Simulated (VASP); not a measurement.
# MgPd (Pm-3m) in VASP: a series of runs, part 2 of 3

VASP 6.6.1. The steps go on from the part before.

## 3. Single point, r2SCAN (16.15 Å³/atom)

This run uses another cell than the first one, of 16.15 Å³/atom.

Input file POSCAR:

```
MgPd
1.0
    3.1845053998      0.0000000000      0.0000000000
    0.0000000000      3.1845053998      0.0000000000
    0.0000000000      0.0000000000      3.1845053998
Mg Pd
1 1
Direct
    0.0000000000      0.0000000000      0.0000000000
    0.5000000000      0.5000000000      0.5000000000
```

Input file INCAR.step1:

```
PREC = Accurate
ENCUT = 520
ISMEAR = 0
SIGMA = 0.1
LREAL = False
LASPH = True
NELM = 100
NBANDS = 13
GGA = PE
ALGO = Normal
EDIFF = 1E-4
LWAVE = True
LCHARG = False
```

Input file INCAR.step2:

```
PREC = Accurate
ENCUT = 520
EDIFF = 1E-6
ISMEAR = 0
SIGMA = 0.1
LREAL = False
LASPH = True
NELM = 100
ALGO = Normal
ISIF = 2
LWAVE = False
LCHARG = True
METAGGA = R2SCAN
LMIXTAU = True
LELF = True
LVHAR = True
NBANDS = 13
ISTART = 1
```

Input file KPOINTS:

```
regular mesh
0
Gamma
  14 14 14
```

Potentials or basis: VASP PAW PBE potentials, release 64 (Mg, Pd).

Started as:

```console
> cat potpaw_PBE.64/Mg/POTCAR potpaw_PBE.64/Pd/POTCAR > POTCAR
> cp INCAR.step1 INCAR
> mpirun -np 1 vasp_std > vasp.out
> cp INCAR.step2 INCAR
> mpirun -np 1 vasp_std > vasp.out
```

OUTCAR:

```text
PREC = Accurate
   ENCUT = 520
   EDIFF = 1E-6
   ISMEAR = 0
   LREAL = False
   LASPH = True
   NELM = 100
   ISIF = 2
   METAGGA = R2SCAN
   ISTART = 1

 ion  position               nearest neighbor table
   1  0.000  0.000  0.000-   2 2.76   2 2.76   2 2.76   2 2.76   2 2.76   2 2.76   2 2.76   2 2.76

   2  0.500  0.500  0.500-   1 2.76   1 2.76   1 2.76   1 2.76   1 2.76   1 2.76   1 2.76   1 2.76

  LATTYP: Found a simple cubic cell.
 ALAT       =     3.1845053998

  Lattice vectors:

 A1 = (   3.1845053998,   0.0000000000,   0.0000000000)
 A2 = (   0.0000000000,   3.1845053998,   0.0000000000)
 A3 = (   0.0000000000,   0.0000000000,   3.1845053998)

Analysis of symmetry for initial positions (statically):
=====================================================================
 Subroutine PRICEL returns:
 Original cell was already a primitive cell.

 Routine SETGRP: Setting up the symmetry group for a
 simple cubic supercell.

 Subroutine GETGRP returns: Found 48 space group operations
 (whereof 48 operations were pure point group operations)
 out of a pool of 48 trial point group operations.

The static configuration has the point symmetry O_h .

Analysis of symmetry for dynamics (positions and initial velocities):
=====================================================================
 Subroutine PRICEL returns:
 Original cell was already a primitive cell.

 Routine SETGRP: Setting up the symmetry group for a
 simple cubic supercell.

 Subroutine GETGRP returns: Found 48 space group operations
 (whereof 48 operations were pure point group operations)
 out of a pool of 48 trial point group operations.

The dynamic configuration has the point symmetry O_h .

 Subroutine INISYM returns: Found 48 space group operations
 (whereof 48 operations are pure point group operations),
 and found     1 'primitive' translations

----------------------------------------------------------------------------------------

                                     Primitive cell

  volume of cell :      32.2943

  direct lattice vectors                    reciprocal lattice vectors
     3.184505400  0.000000000  0.000000000     0.314020507  0.000000000  0.000000000
     0.000000000  3.184505400  0.000000000     0.000000000  0.314020507  0.000000000
     0.000000000  0.000000000  3.184505400     0.000000000  0.000000000  0.314020507

  length of vectors
     3.184505400  3.184505400  3.184505400     0.314020507  0.314020507  0.314020507

  position of ions in fractional coordinates (direct lattice)
     0.000000000  0.000000000  0.000000000
     0.500000000  0.500000000  0.500000000

  ion indices of the primitive-cell ions
   primitive index   ion index
                 1           1
                 2           2

----------------------------------------------------------------------------------------

 KPOINTS: regular mesh

Automatic generation of k-mesh.
 Grid dimensions read from file:
 generate k-points for:   14   14   14

 Generating k-lattice:

  Cartesian coordinates                     Fractional coordinates (reciprocal lattice)
     0.022430036  0.000000000  0.000000000     0.071428571  0.000000000  0.000000000
     0.000000000  0.022430036  0.000000000     0.000000000  0.071428571  0.000000000
     0.000000000  0.000000000  0.022430036     0.000000000  0.000000000  0.071428571

  Length of vectors
     0.022430036  0.022430036  0.022430036

  Shift w.r.t. Gamma in fractional coordinates (k-lattice)
     0.000000000  0.000000000  0.000000000

 Subroutine IBZKPT returns following result:
 ===========================================

 Found    120 irreducible k-points:

 Following reciprocal coordinates:
            Coordinates               Weight
  0.000000  0.000000  0.000000      1.000000
  0.071429  0.000000  0.000000      6.000000
  0.142857  0.000000  0.000000      6.000000
  0.214286  0.000000  0.000000      6.000000
  0.285714  0.000000  0.000000      6.000000
  0.357143  0.000000  0.000000      6.000000
[... 16 lines left out ...]
  0.285714  0.214286  0.000000     24.000000
  0.357143  0.214286  0.000000     24.000000
 [... further k-points ...]
   k-points           NKPTS =    120   k-points in BZ     NKDIM =    120   number of bands    NBANDS=     13
   number of dos      NEDOS =    301   number of ions     NIONS =      2
   total plane-waves  NPLWV =  13824
   dimension x,y,z NGX =    24 NGY =   24 NGZ =   24
   dimension x,y,z NGXF=    48 NGYF=   48 NGZF=   48
   ions per type =               1   1
   NGX,Y,Z   is equivalent  to a cutoff of  12.53, 12.53, 12.53 a.u.
   NGXF,Y,Z  is equivalent  to a cutoff of  25.06, 25.06, 25.06 a.u.
 SYSTEM =  unknown system
   PREC   = accura    normal or accurate (medium, high low for compatibility)
   ISTART =      1    job   : 0-new  1-cont  2-samecut
   ICHARG =      0    charge: 1-file 2-atom 10-const
   ISPIN  =      1    spin polarized calculation?
   LNONCOLLINEAR =      F non collinear calculations
   LSORBIT =      F    spin-orbit coupling
   LASPH  =      T    aspherical Exc in radial PAW
   ENCUT  =  520.0 eV  38.22 Ry    6.18 a.u.   5.92  5.92  5.92*2*pi/ulx,y,z
   NELM   =    100;   NELMIN=  2; NELMDL=  0     # of ELM steps
   EDIFF  = 0.1E-05   stopping-criterion for ELM
   LREAL  =      F    real-space projection
   EDIFFG = 0.1E-04   stopping-criterion for IOM
   NSW    =      0    number of steps for IOM
   IBRION =     -1    ionic relax: 0-MD 1-quasi-New 2-CG
   NFREE  =      0    steps in history (QN), initial steepest desc. (CG)
   ISIF   =      2    stress and relaxation
   ISYM   =      2    0-nonsym 1-usesym 2-fastsym
   POTIM  = 0.5000    time-step for ionic-motion
   TEBEG  =    0.0;   TEEND  =   0.0 temperature during run
   PSTRESS=    0.0 pullay stress
   NELECT =      12.0000    total number of electrons
   NUPDOWN=      -1.0000    fix difference up-down
   EMIN   =  10.00;   EMAX   =-10.00  energy-range for DOS
   EFERMI =   0.00;   METHOD = LEGACY
   ISMEAR =     0;   SIGMA  =   0.10  broadening in eV -4-tet -1-fermi 0-gaus
   EFERMI_NEDOS =   21; number of points for ismear=-14 and -15
   IALGO  =     38    algorithm
   IMIX   =      4    mixing-type and parameters
     AMIX     =   0.40;   BMIX     =  1.00
     AMIX_MAG =   1.60;   BMIX_MAG =  1.00
  volume/ion in A,a.u.               =      16.15       108.97
  Fermi-wavevector in a.u.,A,eV,Ry     =   1.176955  2.224123 18.847110  1.385223
  Thomas-Fermi vector in A             =   2.313310
   LORBIT       =      0    0 simple, 1 ext, 2 COOP (PROOUT), +10 PAW based schemes
   METAGGA = R2SCAN    functional components
   LHFCALC =     F    Hartree Fock is set to
   AEXX    =    0.0000 exact exchange contribution
   IVDW    =     0    specifies the selected vdW correction
   LEPSILON=     F    determine dielectric tensor
   LRPA    =     F    only Hartree local field effects (RPA)
 non-spin polarized calculation
 Gauss-broadening in eV      SIGMA  =   0.10
  energy-cutoff  :      520.00
  volume of cell :       32.29
 maximum number of plane-waves:       912
 NGX is ok and might be reduce to    24
   NGX = 11   NGY = 11   NGZ = 11

 number of electron      11.9999994 magnetization

 Free energy of the ion-electron system (eV)
  ---------------------------------------------------
  ext. energy  EPLUGINS =         0.00000000
  ---------------------------------------------------
  free energy    TOTEN  =       -28.55722460 eV

  energy without entropy =      -28.55382556  energy(sigma->0) =      -28.55552508

 E-fermi :   6.4635     XC(G=0): -11.9399

 val. band max:        6.4567228466   @ k =   0.4286   0.4286   0.2143
 cond. band min:       6.4677520477   @ k =   0.5000   0.3571   0.1429
 fundamental gap:      0.0110292011
 Fermi energy:         6.4635323898

 k-point     1 :       0.0000    0.0000    0.0000
  band No.  band energies     occupation
      1      -1.4032      2.00000
      2       2.3322      2.00000
      3       2.3322      2.00000
      4       4.3033      2.00000
      5       4.3033      2.00000
      6       4.3033      2.00000
      7      13.8849      0.00000
      8      13.8849      0.00000
      9      13.8849      0.00000
     10      16.5705      0.00000
     11      16.5705      0.00000
     12      21.6781      0.00000
     13      26.7505      0.00000
[... 353 lines left out ...]
 k-point    24 :       0.3571    0.2143    0.0000
  band No.  band energies     occupation
      1       1.1170      2.00000
      2       2.5567      2.00000
      3       3.1054      2.00000
      4       3.7097      2.00000
      5       3.8847      2.00000
      6       4.0698      2.00000
      7       7.8417      0.00000
      8      12.3182      0.00000
      9      15.6488      0.00000
     10      17.4344      0.00000
     11      19.5077      0.00000
     12      21.8897      0.00000
     13      22.6706      0.00000

 [... further k-points ...]
[... 5 lines left out ...]
  --------------------------------------------------------------------------------------
  -------------------------------------------------------------------------------------
  Total       -0.6322576     -0.6322576     -0.6322576     -0.0000000     -0.0000000      0.0000000
  in kB      -31.3674095    -31.3674095    -31.3674095     -0.0000000     -0.0000000      0.0000000
  external PRESSURE =     -31.3674095 kB  Pullay stress =       0.0000000 kB

 VOLUME and BASIS-vectors are now :
 -----------------------------------------------------------------------------
  energy-cutoff  :      520.00
  volume of cell :       32.29
      direct lattice vectors                 reciprocal lattice vectors
     3.184505400  0.000000000  0.000000000     0.314020507  0.000000000  0.000000000
     0.000000000  3.184505400  0.000000000     0.000000000  0.314020507  0.000000000
     0.000000000  0.000000000  3.184505400     0.000000000  0.000000000  0.314020507

 POSITION                                       TOTAL-FORCE (eV/Angst)
 -----------------------------------------------------------------------------------
      0.00000      0.00000      0.00000         0.000000      0.000000      0.000000
      1.59225      1.59225      1.59225         0.000000      0.000000      0.000000
 -----------------------------------------------------------------------------------
    total drift:                                0.000000     -0.000000     -0.000000

  FREE ENERGIE OF THE ION-ELECTRON SYSTEM (eV)
  ---------------------------------------------------
  free  energy   TOTEN  =       -28.5572246005 eV

  energy  without entropy=      -28.5538255573  energy(sigma->0) =      -28.55552508
```

Run time: 40 s. Hardware: 1 thread of Intel Xeon 6975P-C (Granite Rapids), shared host; peak memory 0.18 GiB.

What came out:

```
Free energy            : -28.5572 eV
Pressure               : -3.1 GPa
Band gap on the k mesh : zero (bands 6 and 7 overlap by 3.88 eV)
```

Levels at points of the mesh, in eV from the Fermi level:
```
           k point  band 2  band 3  band 4  band 5  band 6  band 7  band 8  band 9  band 10  band 11
(0.00, 0.00, 0.00)   -4.13   -4.13   -2.16   -2.16   -2.16    7.42    7.42    7.42    10.11    10.11
(0.50, 0.00, 0.00)   -3.75   -3.48   -2.93   -2.93   -2.06   -0.32    8.88   10.86    10.86    13.79
(0.50, 0.50, 0.00)   -3.80   -2.81   -2.81   -1.41   -0.29   -0.29    2.74    5.45    14.08    14.73
(0.50, 0.50, 0.50)   -4.36   -4.36   -1.37   -1.37    3.56    3.56    3.56    7.04     7.30     7.30
```

Caveat: the cell stands under tension; the PAW data sets were made with another functional, which shifts forces and pressure a little.

## 4. Single point, r2SCAN (16.62 Å³/atom)

This run uses another cell than the first one, of 16.62 Å³/atom.

Input file POSCAR:

```
MgPd
1.0
    3.2151275226      0.0000000000      0.0000000000
    0.0000000000      3.2151275226      0.0000000000
    0.0000000000      0.0000000000      3.2151275226
Mg Pd
1 1
Direct
    0.0000000000      0.0000000000      0.0000000000
    0.5000000000      0.5000000000      0.5000000000
```

Input file INCAR.step1:

```
SYSTEM = MgPd
  PREC = Accurate
  ENCUT = 520
  ISMEAR = 0
  SIGMA = 0.1
  LREAL = .FALSE.
  LASPH = .TRUE.
  NELM = 60
  NBANDS = 13
  GGA = PE
  ALGO = Normal
  EDIFF = 1E-4
  LWAVE = .TRUE.
  LCHARG = .FALSE.
```

Input file INCAR.step2:

```
SYSTEM = MgPd
  PREC = Accurate
  ENCUT = 520
  EDIFF = 1E-6
  ISMEAR = 0
  SIGMA = 0.1
  LREAL = .FALSE.
  LASPH = .TRUE.
  NELM = 60
  ALGO = Normal
  ISIF = 2
  LWAVE = .FALSE.
  LCHARG = .FALSE.
  METAGGA = R2SCAN
  LMIXTAU = .TRUE.
  NBANDS = 13
  ISTART = 1
```

Input file KPOINTS:

```
Automatic mesh
0
G
  14 14 14
  0 0 0
```

Started as:

```console
> cat potpaw_PBE.64/Mg/POTCAR potpaw_PBE.64/Pd/POTCAR > POTCAR
> cp INCAR.step1 INCAR
> mpirun -np 1 vasp_std > vasp.out
> cp INCAR.step2 INCAR
> mpirun -np 1 vasp_std > vasp.out
```

Run time: 35 s. Hardware: 1 thread of Intel Xeon 6975P-C (Granite Rapids), shared host; peak memory 0.19 GiB.

It converged, with:

```
Free energy            : -28.5317 eV
Pressure               : -5.6 GPa
Band gap on the k mesh : zero (bands 6 and 7 overlap by 3.89 eV)
```

Levels at points of the mesh, in eV from the Fermi level:
```
           k point  band 3  band 4  band 5  band 6  band 7  band 8  band 9  band 10
(0.00, 0.00, 0.00)   -3.97   -2.10   -2.10   -2.10    7.30    7.30    7.30     9.97
(0.50, 0.00, 0.00)   -3.40   -2.83   -2.83   -2.00   -0.34    8.85   10.72    10.72
(0.50, 0.50, 0.00)   -2.71   -2.71   -1.38   -0.25   -0.25    2.66    5.26    13.82
(0.50, 0.50, 0.50)   -4.21   -1.34   -1.34    3.55    3.55    3.55    6.84     7.13
```

Caveat: the cell stands under tension; the PAW data sets were made with another functional, which shifts forces and pressure a little.

## 5. Single point, r2SCAN (17.24 Å³/atom)

This run uses another cell than the first one, of 17.24 Å³/atom.

Input file POSCAR:

```
MgPd
1.0
    3.2550710792      0.0000000000      0.0000000000
    0.0000000000      3.2550710792      0.0000000000
    0.0000000000      0.0000000000      3.2550710792
Mg Pd
1 1
Direct
    0.0000000000      0.0000000000      0.0000000000
    0.5000000000      0.5000000000      0.5000000000
```

Input file INCAR.step1:

```
SYSTEM = MgPd
PREC = Accurate
ENCUT = 520
ISMEAR = 0
SIGMA = 0.1
LREAL = .FALSE.
LASPH = .TRUE.
NELM = 100
NBANDS = 13
GGA = PE
ALGO = Normal
EDIFF = 1E-4
LWAVE = .TRUE.
LCHARG = .FALSE.
```

Input file INCAR.step2:

```
SYSTEM = MgPd
PREC = Accurate
ENCUT = 520
EDIFF = 1E-7
ISMEAR = 0
SIGMA = 0.1
LREAL = .FALSE.
LASPH = .TRUE.
NELM = 100
ALGO = Normal
ISIF = 2
LWAVE = .FALSE.
LCHARG = .FALSE.
METAGGA = R2SCAN
LMIXTAU = .TRUE.
NBANDS = 13
ISTART = 1
```

KPOINTS is that of step 4.

Potentials or basis: VASP PAW PBE potentials, release 64 (Mg, Pd).

Started as:

```console
> cat potpaw_PBE.64/Mg/POTCAR potpaw_PBE.64/Pd/POTCAR > POTCAR
> cp INCAR.step1 INCAR
> mpirun -np 1 vasp_std > vasp.out
> cp INCAR.step2 INCAR
> mpirun -np 1 vasp_std > vasp.out
```

OUTCAR:

```text
SYSTEM = MgPd
   PREC = Accurate
   ENCUT = 520
   EDIFF = 1E-7
   ISMEAR = 0
   LREAL = .FALSE.
   LASPH = .TRUE.
   NELM = 100
   ISIF = 2
   METAGGA = R2SCAN
   ISTART = 1

 ion  position               nearest neighbor table
   1  0.000  0.000  0.000-   2 2.82   2 2.82   2 2.82   2 2.82   2 2.82   2 2.82   2 2.82   2 2.82

   2  0.500  0.500  0.500-   1 2.82   1 2.82   1 2.82   1 2.82   1 2.82   1 2.82   1 2.82   1 2.82

  LATTYP: Found a simple cubic cell.
 ALAT       =     3.2550710792

  Lattice vectors:

 A1 = (   3.2550710792,   0.0000000000,   0.0000000000)
 A2 = (   0.0000000000,   3.2550710792,   0.0000000000)
 A3 = (   0.0000000000,   0.0000000000,   3.2550710792)

Analysis of symmetry for initial positions (statically):
=====================================================================
 Subroutine PRICEL returns:
 Original cell was already a primitive cell.

 Routine SETGRP: Setting up the symmetry group for a
 simple cubic supercell.

 Subroutine GETGRP returns: Found 48 space group operations
 (whereof 48 operations were pure point group operations)
 out of a pool of 48 trial point group operations.

The static configuration has the point symmetry O_h .

Analysis of symmetry for dynamics (positions and initial velocities):
[... 167 lines left out ...]
  band No.  band energies     occupation
      1      -1.6966      2.00000
      2       2.0036      2.00000
      3       2.0036      2.00000
      4       3.7650      2.00000
      5       3.7650      2.00000
      6       3.7650      2.00000
      7      12.9181      0.00000
      8      12.9181      0.00000
      9      12.9181      0.00000
     10      15.5693      0.00000
     11      15.5693      0.00000
     12      19.9638      0.00000
     13      25.6344      0.00000
[... 354 lines left out ...]
  band No.  band energies     occupation
      1       0.7365      2.00000
      2       2.1795      2.00000
      3       2.6934      2.00000
      4       3.2303      2.00000
      5       3.3885      2.00000
      6       3.5567      2.00000
      7       7.0709      0.00000
      8      11.3616      0.00000
      9      14.7087      0.00000
     10      16.3058      0.00000
     11      18.2802      0.00000
     12      20.5769      0.00000
     13      21.4422      0.00000

 [... further k-points ...]
[... 5 lines left out ...]
  --------------------------------------------------------------------------------------
  -------------------------------------------------------------------------------------
  Total       -1.7650019     -1.7650019     -1.7650019      0.0000000      0.0000000      0.0000000
  in kB      -81.9925384    -81.9925384    -81.9925384      0.0000000      0.0000000      0.0000000
  external PRESSURE =     -81.9925384 kB  Pullay stress =       0.0000000 kB

 VOLUME and BASIS-vectors are now :
 -----------------------------------------------------------------------------
  energy-cutoff  :      520.00
  volume of cell :       34.49
      direct lattice vectors                 reciprocal lattice vectors
     3.255071079  0.000000000  0.000000000     0.307212953  0.000000000  0.000000000
     0.000000000  3.255071079  0.000000000     0.000000000  0.307212953  0.000000000
     0.000000000  0.000000000  3.255071079     0.000000000  0.000000000  0.307212953

 POSITION                                       TOTAL-FORCE (eV/Angst)
 -----------------------------------------------------------------------------------
      0.00000      0.00000      0.00000         0.000000      0.000000      0.000000
      1.62754      1.62754      1.62754         0.000000      0.000000      0.000000
 -----------------------------------------------------------------------------------
    total drift:                                0.000000     -0.000000     -0.000000

  FREE ENERGIE OF THE ION-ELECTRON SYSTEM (eV)
  ---------------------------------------------------
  free  energy   TOTEN  =       -28.4777428116 eV

  energy  without entropy=      -28.4732344378  energy(sigma->0) =      -28.47548862
```

OSZICAR.step1:

```text
N       E                     dE             d eps       ncg     rms          rms(c)
DAV:   1     0.427541467395E+02    0.42754E+02   -0.56371E+03  3312   0.805E+02
DAV:   2    -0.734178733592E+01   -0.50096E+02   -0.45782E+02  3625   0.155E+02
DAV:   3    -0.829807204842E+01   -0.95628E+00   -0.95397E+00  3710   0.221E+01
DAV:   4    -0.830262536248E+01   -0.45533E-02   -0.45530E-02  3545   0.167E+00
DAV:   5    -0.830269529646E+01   -0.69934E-04   -0.69933E-04  3775   0.217E-01    0.354E+00
DAV:   6    -0.819323563893E+01    0.10946E+00   -0.11295E+00  3475   0.750E+00    0.113E+00
DAV:   7    -0.815524572204E+01    0.37990E-01   -0.16137E-01  3445   0.278E+00    0.840E-01
DAV:   8    -0.814135540046E+01    0.13890E-01   -0.15376E-02  3520   0.106E+00    0.975E-02
DAV:   9    -0.814133915643E+01    0.16244E-04   -0.21273E-04  3507   0.869E-02
   1 F= -.81413392E+01 E0= -.81388019E+01  d E =-.507443E-02
```

It took 38 s on 1 thread of Intel Xeon 6975P-C (Granite Rapids), shared host; peak memory 0.19 GiB.

What came out:

| Item | Value |
| --- | --- |
| Free energy | -28.4777 eV |
| Pressure | -8.2 GPa |
| Band gap on the k mesh | zero (bands 6 and 7 overlap by 3.89 eV) |

Caveat: the cell stands under tension; the PAW data sets were made with another functional, which shifts forces and pressure a little.

[end of part 2 of 3]

The gap in the log of VASP goes by the Fermi energy; the results here count the filled bands.